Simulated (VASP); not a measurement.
# TiMo (Fm-3m) in VASP: further runs

TiMo is run at these levels: PBE; tasks: single point, relaxation of cell and atoms.

All numbers are computed with VASP 6.6.1; they aren't measurements. Logs are shortened: lines on timing, memory, paths and dates and some standing lists are left out, and cuts for length are marked.

## Step 1: The cell of the first run

The structure is cubic, space group Fm-3m (No. 225). The conventional cell has a = 4.716 Å, b = 4.716 Å, c = 4.716 Å, α = 90.00°, β = 90.00°, γ = 90.00°. Within 3.1 Å of Ti (site symmetry m-3m) lie 6 Mo at 2.36 Å. Within 3.1 Å of Mo (site symmetry m-3m) lie 6 Ti at 2.36 Å.

The cell was generated, and may not be a known phase.

## Step 2: Single point, PBE

The input, INCAR:

```
SYSTEM = TiMo
ALGO = Normal ; EDIFF = 1E-6
ENCUT = 500 ; GGA = PE
GGA_COMPAT = .False. ; ISIF = 2
ISMEAR = 0 ; LASPH = .True.
LCHARG = .True. ; LELF = .True.
LREAL = .False. ; LVHAR = .True.
LWAVE = .False. ; NBANDS = 20
NELM = 120 ; PREC = Accurate
SIGMA = 0.1
```

The input, KPOINTS:

```
k-points
0
Gamma
  6 6 6
  0 0 0
```

The input, POSCAR:

```
TiMo
1.0
    0.0000000000      2.3581791300      2.3581791300
    2.3581791300      0.0000000000      2.3581791300
    2.3581791300      2.3581791300      0.0000000000
Ti Mo
1 1
Direct
    0.0000000000      0.0000000000      0.0000000000
    0.5000000000      0.5000000000      0.5000000000
```

Potentials or basis: VASP PAW PBE potentials, release 64 (Ti_sv, Mo_sv).

The run is started by

```bash
$ cat potpaw_PBE.64/Ti_sv/POTCAR potpaw_PBE.64/Mo_sv/POTCAR > POTCAR
$ mpirun -np 1 vasp_std > vasp.out
```

OUTCAR:

```text
SYSTEM = TiMo
   EDIFF = 1E-6
   ENCUT = 500
   GGA = PE
   ISIF = 2
   ISMEAR = 0
   LASPH = .True.
   LREAL = .False.
   NELM = 120
   PREC = Accurate

 ion  position               nearest neighbor table
   1  0.000  0.000  0.000-   2 2.36   2 2.36   2 2.36   2 2.36   2 2.36   2 2.36
   2  0.500  0.500  0.500-   1 2.36   1 2.36   1 2.36   1 2.36   1 2.36   1 2.36

  LATTYP: Found a face centered cubic cell.
 ALAT       =     4.7163582600

  Lattice vectors:

 A1 = (   0.0000000000,   2.3581791300,   2.3581791300)
 A2 = (   2.3581791300,   0.0000000000,   2.3581791300)
 A3 = (   2.3581791300,   2.3581791300,   0.0000000000)

Analysis of symmetry for initial positions (statically):
=====================================================================
 Subroutine PRICEL returns:
 Original cell was already a primitive cell.

 Routine SETGRP: Setting up the symmetry group for a
 face centered cubic supercell.

 Subroutine GETGRP returns: Found 48 space group operations
 (whereof 48 operations were pure point group operations)
 out of a pool of 48 trial point group operations.

The static configuration has the point symmetry O_h .

Analysis of symmetry for dynamics (positions and initial velocities):
=====================================================================
 Subroutine PRICEL returns:
 Original cell was already a primitive cell.

 Routine SETGRP: Setting up the symmetry group for a
 face centered cubic supercell.

 Subroutine GETGRP returns: Found 48 space group operations
 (whereof 48 operations were pure point group operations)
 out of a pool of 48 trial point group operations.

The dynamic configuration has the point symmetry O_h .

 Subroutine INISYM returns: Found 48 space group operations
 (whereof 48 operations are pure point group operations),
 and found     1 'primitive' translations

----------------------------------------------------------------------------------------

                                     Primitive cell

  volume of cell :      26.2277

  direct lattice vectors                    reciprocal lattice vectors
     0.000000000  2.358179130  2.358179130    -0.212027998  0.212027998  0.212027998
     2.358179130  0.000000000  2.358179130     0.212027998 -0.212027998  0.212027998
     2.358179130  2.358179130  0.000000000     0.212027998  0.212027998 -0.212027998

  length of vectors
     3.334968908  3.334968908  3.334968908     0.367243265  0.367243265  0.367243265

  position of ions in fractional coordinates (direct lattice)
     0.000000000  0.000000000  0.000000000
     0.500000000  0.500000000  0.500000000

  ion indices of the primitive-cell ions
   primitive index   ion index
                 1           1
                 2           2

----------------------------------------------------------------------------------------

 KPOINTS: k-points

Automatic generation of k-mesh.
 Grid dimensions read from file:
 generate k-points for:    6    6    6

 Generating k-lattice:

  Cartesian coordinates                     Fractional coordinates (reciprocal lattice)
    -0.035338000  0.035338000  0.035338000     0.166666667  0.000000000  0.000000000
     0.035338000 -0.035338000  0.035338000     0.000000000  0.166666667  0.000000000
     0.035338000  0.035338000 -0.035338000     0.000000000  0.000000000  0.166666667

  Length of vectors
     0.061207211  0.061207211  0.061207211

  Shift w.r.t. Gamma in fractional coordinates (k-lattice)
     0.000000000  0.000000000  0.000000000

 Subroutine IBZKPT returns following result:
 ===========================================

 Found     16 irreducible k-points:

 Following reciprocal coordinates:
            Coordinates               Weight
  0.000000  0.000000  0.000000      1.000000
  0.166667  0.000000  0.000000      8.000000
  0.333333  0.000000  0.000000      8.000000
  0.500000  0.000000  0.000000      4.000000
  0.166667  0.166667  0.000000      6.000000
  0.333333  0.166667  0.000000     24.000000
[... 8 lines left out ...]
 -0.333333  0.333333  0.166667     24.000000
 -0.333333  0.500000  0.166667     12.000000
   k-points           NKPTS =     16   k-points in BZ     NKDIM =     16   number of bands    NBANDS=     20
   number of dos      NEDOS =    301   number of ions     NIONS =      2
   total plane-waves  NPLWV =  13824
   dimension x,y,z NGX =    24 NGY =   24 NGZ =   24
   dimension x,y,z NGXF=    48 NGYF=   48 NGZF=   48
   ions per type =               1   1
   NGX,Y,Z   is equivalent  to a cutoff of  11.96, 11.96, 11.96 a.u.
   NGXF,Y,Z  is equivalent  to a cutoff of  23.93, 23.93, 23.93 a.u.
 SYSTEM =  TiMo
   PREC   = accura    normal or accurate (medium, high low for compatibility)
   ISTART =      0    job   : 0-new  1-cont  2-samecut
   ICHARG =      2    charge: 1-file 2-atom 10-const
   ISPIN  =      1    spin polarized calculation?
   LNONCOLLINEAR =      F non collinear calculations
   LSORBIT =      F    spin-orbit coupling
   LASPH  =      T    aspherical Exc in radial PAW
   ENCUT  =  500.0 eV  36.75 Ry    6.06 a.u.   6.08  6.08  6.08*2*pi/ulx,y,z
   NELM   =    120;   NELMIN=  2; NELMDL= -5     # of ELM steps
   EDIFF  = 0.1E-05   stopping-criterion for ELM
   LREAL  =      F    real-space projection
   EDIFFG = 0.1E-04   stopping-criterion for IOM
   NSW    =      0    number of steps for IOM
   IBRION =     -1    ionic relax: 0-MD 1-quasi-New 2-CG
   NFREE  =      0    steps in history (QN), initial steepest desc. (CG)
   ISIF   =      2    stress and relaxation
   ISYM   =      2    0-nonsym 1-usesym 2-fastsym
   POTIM  = 0.5000    time-step for ionic-motion
   TEBEG  =    0.0;   TEEND  =   0.0 temperature during run
   PSTRESS=    0.0 pullay stress
   NELECT =      26.0000    total number of electrons
   NUPDOWN=      -1.0000    fix difference up-down
   EMIN   =  10.00;   EMAX   =-10.00  energy-range for DOS
   EFERMI =   0.00;   METHOD = LEGACY
   ISMEAR =     0;   SIGMA  =   0.10  broadening in eV -4-tet -1-fermi 0-gaus
   EFERMI_NEDOS =   21; number of points for ismear=-14 and -15
   IALGO  =     38    algorithm
   IMIX   =      4    mixing-type and parameters
     AMIX     =   0.40;   BMIX     =  1.00
     AMIX_MAG =   1.60;   BMIX_MAG =  1.00
  volume/ion in A,a.u.               =      13.11        88.50
  Fermi-wavevector in a.u.,A,eV,Ry     =   1.632347  3.084689 36.253496  2.664557
  Thomas-Fermi vector in A             =   2.724333
   LORBIT       =      0    0 simple, 1 ext, 2 COOP (PROOUT), +10 PAW based schemes
   GGA     = PE    functional components
   LHFCALC =     F    Hartree Fock is set to
   AEXX    =    0.0000 exact exchange contribution
   IVDW    =     0    specifies the selected vdW correction
   LEPSILON=     F    determine dielectric tensor
   LRPA    =     F    only Hartree local field effects (RPA)
 non-spin polarized calculation
 Gauss-broadening in eV      SIGMA  =   0.10
  energy-cutoff  :      500.00
  volume of cell :       26.23
 maximum number of plane-waves:       680
   NGX = 13   NGY = 13   NGZ = 13

 number of electron      26.0000008 magnetization

 Free energy of the ion-electron system (eV)
  ---------------------------------------------------
  ext. energy  EPLUGINS =         0.00000000
  ---------------------------------------------------
  free energy    TOTEN  =       -15.67713555 eV

  energy without entropy =      -15.66608838  energy(sigma->0) =      -15.67161197

 E-fermi :  13.1725     XC(G=0): -13.5391

 val. band max:       13.1473150542   @ k =  -0.3333   0.1667   0.0000
 cond. band min:      13.2489558668   @ k =   0.3333   0.3333   0.0000
 fundamental gap:      0.1016408126
 Fermi energy:        13.1725141412

 k-point     1 :       0.0000    0.0000    0.0000
  band No.  band energies     occupation
      1     -47.1022      2.00000
      2     -42.7599      2.00000
      3     -21.5009      2.00000
      4     -21.5009      2.00000
      5     -21.5009      2.00000
      6     -18.8120      2.00000
[... 12 lines left out ...]
     19      21.5357      0.00000
     20      21.5357      0.00000

 k-point     2 :       0.1667    0.0000    0.0000
  band No.  band energies     occupation
      1     -47.0743      2.00000
      2     -42.7877      2.00000
      3     -21.4797      2.00000
      4     -21.4462      2.00000
      5     -21.4462      2.00000
      6     -18.9494      2.00000
[... 12 lines left out ...]
     19      20.0953      0.00000
     20      22.9023      0.00000

 k-point     3 :       0.3333    0.0000    0.0000
  band No.  band energies     occupation
      1     -47.0174      2.00000
      2     -42.8444      2.00000
      3     -21.4303      2.00000
      4     -21.3215      2.00000
      5     -21.3215      2.00000
      6     -19.2249      2.00000
[... 12 lines left out ...]
     19      17.3337      0.00000
     20      22.1436      0.00000

 k-point     4 :       0.5000    0.0000    0.0000
  band No.  band energies     occupation
      1     -46.9883      2.00000
      2     -42.8733      2.00000
      3     -21.4011      2.00000
      4     -21.2486      2.00000
      5     -21.2486      2.00000
      6     -19.3644      2.00000
[... 12 lines left out ...]
     19      17.9552      0.00000
     20      18.1483      0.00000

 k-point     5 :       0.1667    0.1667    0.0000
  band No.  band energies     occupation
      1     -47.0668      2.00000
      2     -42.7924      2.00000
      3     -21.5814      2.00000
      4     -21.5814      2.00000
      5     -21.2770      2.00000
      6     -19.2217      2.00000
[... 12 lines left out ...]
     19      21.4812      0.00000
     20      23.3503      0.00000
[... 169 lines left out ...]
      6     -18.6272      2.00000
[... 12 lines left out ...]
     19      21.1582      0.00000
     20      21.1582      0.00000

 k-point    14 :       0.5000    0.3333    0.1667
  band No.  band energies     occupation
      1     -46.9919      2.00000
      2     -42.8498      2.00000
      3     -21.8422      2.00000
      4     -21.6689      2.00000
      5     -21.3936      2.00000
      6     -19.1404      2.00000
[... 12 lines left out ...]
     19      18.1821      0.00000
     20      22.8262      0.00000

 k-point    15 :      -0.3333    0.3333    0.1667
  band No.  band energies     occupation
      1     -46.9763      2.00000
      2     -42.8596      2.00000
      3     -21.8925      2.00000
      4     -21.8734      2.00000
      5     -21.2845      2.00000
      6     -19.2967      2.00000
[... 12 lines left out ...]
     19      19.0117      0.00000
     20      19.1904      0.00000

 k-point    16 :      -0.3333    0.5000    0.1667
  band No.  band energies     occupation
      1     -46.9742      2.00000
      2     -42.8503      2.00000
      3     -22.1331      2.00000
      4     -21.9288      2.00000
      5     -21.4458      2.00000
      6     -19.0984      2.00000
[... 12 lines left out ...]
     19      18.2938      0.00000
     20      20.0251      0.00000

------------------------ aborting loop because EDIFF is reached ----------------------------------------

  FORCE on cell =-STRESS in cart. coord.  units (eV):
  Direction    XX          YY          ZZ          XY          YZ          ZX
  --------------------------------------------------------------------------------------
  -------------------------------------------------------------------------------------
  Total       11.0971345     11.0971345     11.0971345      0.0000000     -0.0000000      0.0000000
  in kB      677.8928645    677.8928645    677.8928645      0.0000000     -0.0000000      0.0000000
  external PRESSURE =     677.8928645 kB  Pullay stress =       0.0000000 kB

 VOLUME and BASIS-vectors are now :
 -----------------------------------------------------------------------------
  energy-cutoff  :      500.00
  volume of cell :       26.23
      direct lattice vectors                 reciprocal lattice vectors
     0.000000000  2.358179130  2.358179130    -0.212027998  0.212027998  0.212027998
     2.358179130  0.000000000  2.358179130     0.212027998 -0.212027998  0.212027998
     2.358179130  2.358179130  0.000000000     0.212027998  0.212027998 -0.212027998

 POSITION                                       TOTAL-FORCE (eV/Angst)
 -----------------------------------------------------------------------------------
      0.00000      0.00000      0.00000         0.000000      0.000000      0.000000
      2.35818      2.35818      2.35818        -0.000000     -0.000000     -0.000000
 -----------------------------------------------------------------------------------
    total drift:                                0.000000     -0.000000     -0.000000

  FREE ENERGIE OF THE ION-ELECTRON SYSTEM (eV)
  ---------------------------------------------------
  free  energy   TOTEN  =       -15.6771355525 eV

  energy  without entropy=      -15.6660883820  energy(sigma->0) =      -15.67161197
```

Run time: 7.6 s. Hardware: 1 thread of Intel Xeon 8481C, shared host; peak memory 0.14 GiB.

Results:

- Free energy: -15.6771 eV
- Pressure: 67.8 GPa
- Band gap on the k mesh: zero (bands 13 and 14 overlap by 4.60 eV)

Levels at points of the mesh, in eV from the Fermi level:
| k point | band 9 | band 10 | band 11 | band 12 | band 13 | band 14 | band 15 | band 16 | band 17 | band 18 |
| --- | --- | --- | --- | --- | --- | --- | --- | --- | --- | --- |
| (0.00, 0.00, 0.00) | -6.55 | -3.81 | -3.81 | -3.77 | -3.77 | -3.77 | 5.74 | 5.74 | 5.74 | 8.35 |
| (0.50, 0.00, 0.00) | -3.82 | -2.36 | -0.90 | -0.90 | 0.70 | 0.70 | 1.42 | 1.42 | 2.29 | 2.29 |
| (0.50, 0.50, 0.00) | -6.02 | -2.95 | -2.60 | -0.76 | 0.77 | 1.73 | 1.73 | 2.91 | 2.91 | 6.10 |

Caveat: the k points lie up to 0.38 Å⁻¹ apart, too coarse for converged energies and pressures of a metal.

## Step 3: Single point, PBE

This run uses another cell than the first one, of 17.48 Å³/atom.

The input, INCAR:

```
  PREC = Accurate
  ENCUT = 500
  EDIFF = 1E-6
  ISMEAR = 0
  SIGMA = 0.1
  LREAL = F
  LASPH = T
  NELM = 120
  ALGO = Normal
  ISIF = 2
  LWAVE = F
  LCHARG = F
  GGA = PE
  NBANDS = 20
  GGA_COMPAT = F
```

The input, KPOINTS:

```
regular mesh
0
Gamma
  18 18 18
```

The input, POSCAR:

```
TiMo
1.0
    0.0000000000      2.5950120996      2.5950120996
    2.5950120996      0.0000000000      2.5950120996
    2.5950120996      2.5950120996      0.0000000000
Ti Mo
1 1
Direct
    0.0000000000      0.0000000000      0.0000000000
    0.5000000000      0.5000000000      0.5000000000
```

Potentials or basis: VASP PAW PBE potentials, release 64 (Ti_sv, Mo_sv).

The run is started by

```bash
$ cat potpaw_PBE.64/Ti_sv/POTCAR potpaw_PBE.64/Mo_sv/POTCAR > POTCAR
$ mpirun -np 1 vasp_std > vasp.out
```

Run time: 1.8 min. Hardware: 1 thread of Intel Xeon (Emerald Rapids), shared host; peak memory 0.26 GiB.

The run converged. Its results:

| Item | Value |
| --- | --- |
| Free energy | -17.1200 eV |
| Pressure | 0.0 GPa |
| Band gap on the k mesh | zero (bands 13 and 14 overlap by 3.02 eV) |

Levels at points of the mesh, in eV from the Fermi level:
```csv
k point,band 11,band 12,band 13,band 14,band 15,band 16
"(0.00, 0.00, 0.00)",-2.60,-2.39,-2.39,-2.39,4.12,4.12
"(0.50, 0.00, 0.00)",-0.73,-0.73,0.63,0.63,1.03,1.03
"(0.50, 0.50, 0.00)",-1.76,-0.76,0.15,1.36,1.36,2.32
```

## Step 4: Relaxation of cell and atoms, PBE

The input, INCAR:

```
ALGO = Normal
EDIFF = 1E-7
EDIFFG = -0.04
ENCUT = 500
GGA = PE
GGA_COMPAT = False
IBRION = 2
ISIF = 3
ISMEAR = 0
LASPH = True
LCHARG = False
LREAL = False
LWAVE = False
NELM = 120
NELMIN = 4
NSW = 90
PREC = Accurate
SIGMA = 0.1
```

The input, KPOINTS:

```
k-points
0
Gamma
  6 6 6
```

The input, POSCAR:

```
TiMo
1.0
    0.0000000000      2.3581791300      2.3581791300
    2.3581791300      0.0000000000      2.3581791300
    2.3581791300      2.3581791300      0.0000000000
Ti Mo
1 1
Direct
    0.0000000000      0.0000000000      0.0000000000
    0.5000000000      0.5000000000      0.5000000000
```

The run is started by

```bash
$ cat potpaw_PBE.64/Ti_sv/POTCAR potpaw_PBE.64/Mo_sv/POTCAR > POTCAR
$ mpirun -np 1 vasp_std > vasp.out
```

Run time: 47 s. Hardware: 1 thread of Intel Xeon (Emerald Rapids), shared host; peak memory 0.14 GiB.

The run converged. Its results:

```
Free energy                           : -17.1059 eV
Relaxed volume                        : 17.36 Å³/atom
Relaxed cell                          : a = 3.662 Å, b = 3.662 Å, c = 3.662 Å, α = 60.00°, β = 60.00°, γ = 60.00°
Space group after relaxing (to 0.1 Å) : Fm-3m (No. 225)
Energy gained by relaxing             : 714.4 meV/atom
Ionic steps                           : 5
Pressure after relaxing               : 0.0 GPa
Band gap on the k mesh                : zero (bands 13 and 14 overlap by 3.04 eV)
```

Step by step:
```
step  energy change (eV)  largest force (eV/Å)  pressure (GPa)  volume (Å³)
   1              0.0000                0.0000           67.81        26.23
   2              0.6191                0.0000          -24.25        53.44
   3             -1.4165                0.0000           -3.70        35.76
   4             -1.4276                0.0000           -1.18        35.04
   5             -1.4288                0.0000            0.02        34.72
```

Final structure:
```
Ti Mo
1.0
     0.00000    2.58929    2.58929
     2.58929    0.00000    2.58929
     2.58929    2.58929    0.00000
Ti Mo
1 1
Direct
  0.00000 0.00000 0.00000
  0.50000 0.50000 0.50000
```

Levels at points of the mesh, in eV from the Fermi level:
```tsv
k point	band 9	band 10	band 11	band 12	band 13	band 14	band 15	band 16	band 17
(0.00, 0.00, 0.00)	-6.07	-2.72	-2.72	-2.51	-2.51	-2.51	4.06	4.06	4.06
(0.50, 0.00, 0.00)	-3.20	-2.14	-0.82	-0.82	0.53	0.53	0.96	0.96	1.78
(0.50, 0.50, 0.00)	-4.12	-2.80	-1.87	-0.86	0.06	1.28	1.28	2.23	2.23
```

Caveat: the k points lie up to 0.35 Å⁻¹ apart in the final cell, too coarse for converged energies and pressures of a metal; the volume moved by over 15 % at a fixed basis, so the end points are rough.

## Step 5: Overview

| task | cell | k mesh | gap on the mesh (eV) | pressure (GPa) |
| --- | --- | --- | --- | --- |
| single point | a = 3.335 Å, angles 60.0°, 2 atoms | 6 × 6 × 6 | none | 67.8 |
| single point | a = 3.670 Å, angles 60.0°, 2 atoms | 18 × 18 × 18 | none | 0.0 |
| relaxation of cell and atoms | relaxed from a = 3.335 Å, angles 60.0°, 2 atoms | 6 × 6 × 6 | none | 0.0 |

Alike in all rows: level PBE; potentials or basis VASP PAW PBE potentials, release 64 (Ti_sv, Mo_sv); no spin polarisation; cutoff (eV) 500; smearing gaussian 0.1 eV.

Caveats: some runs use coarse meshes; the volume moved by over 15 % at a fixed basis, so the end points are rough (at least some runs).

Absolute energies hang on the potentials; compare differences alone.

The gap in the log of VASP goes by the Fermi energy; the results here count the filled bands.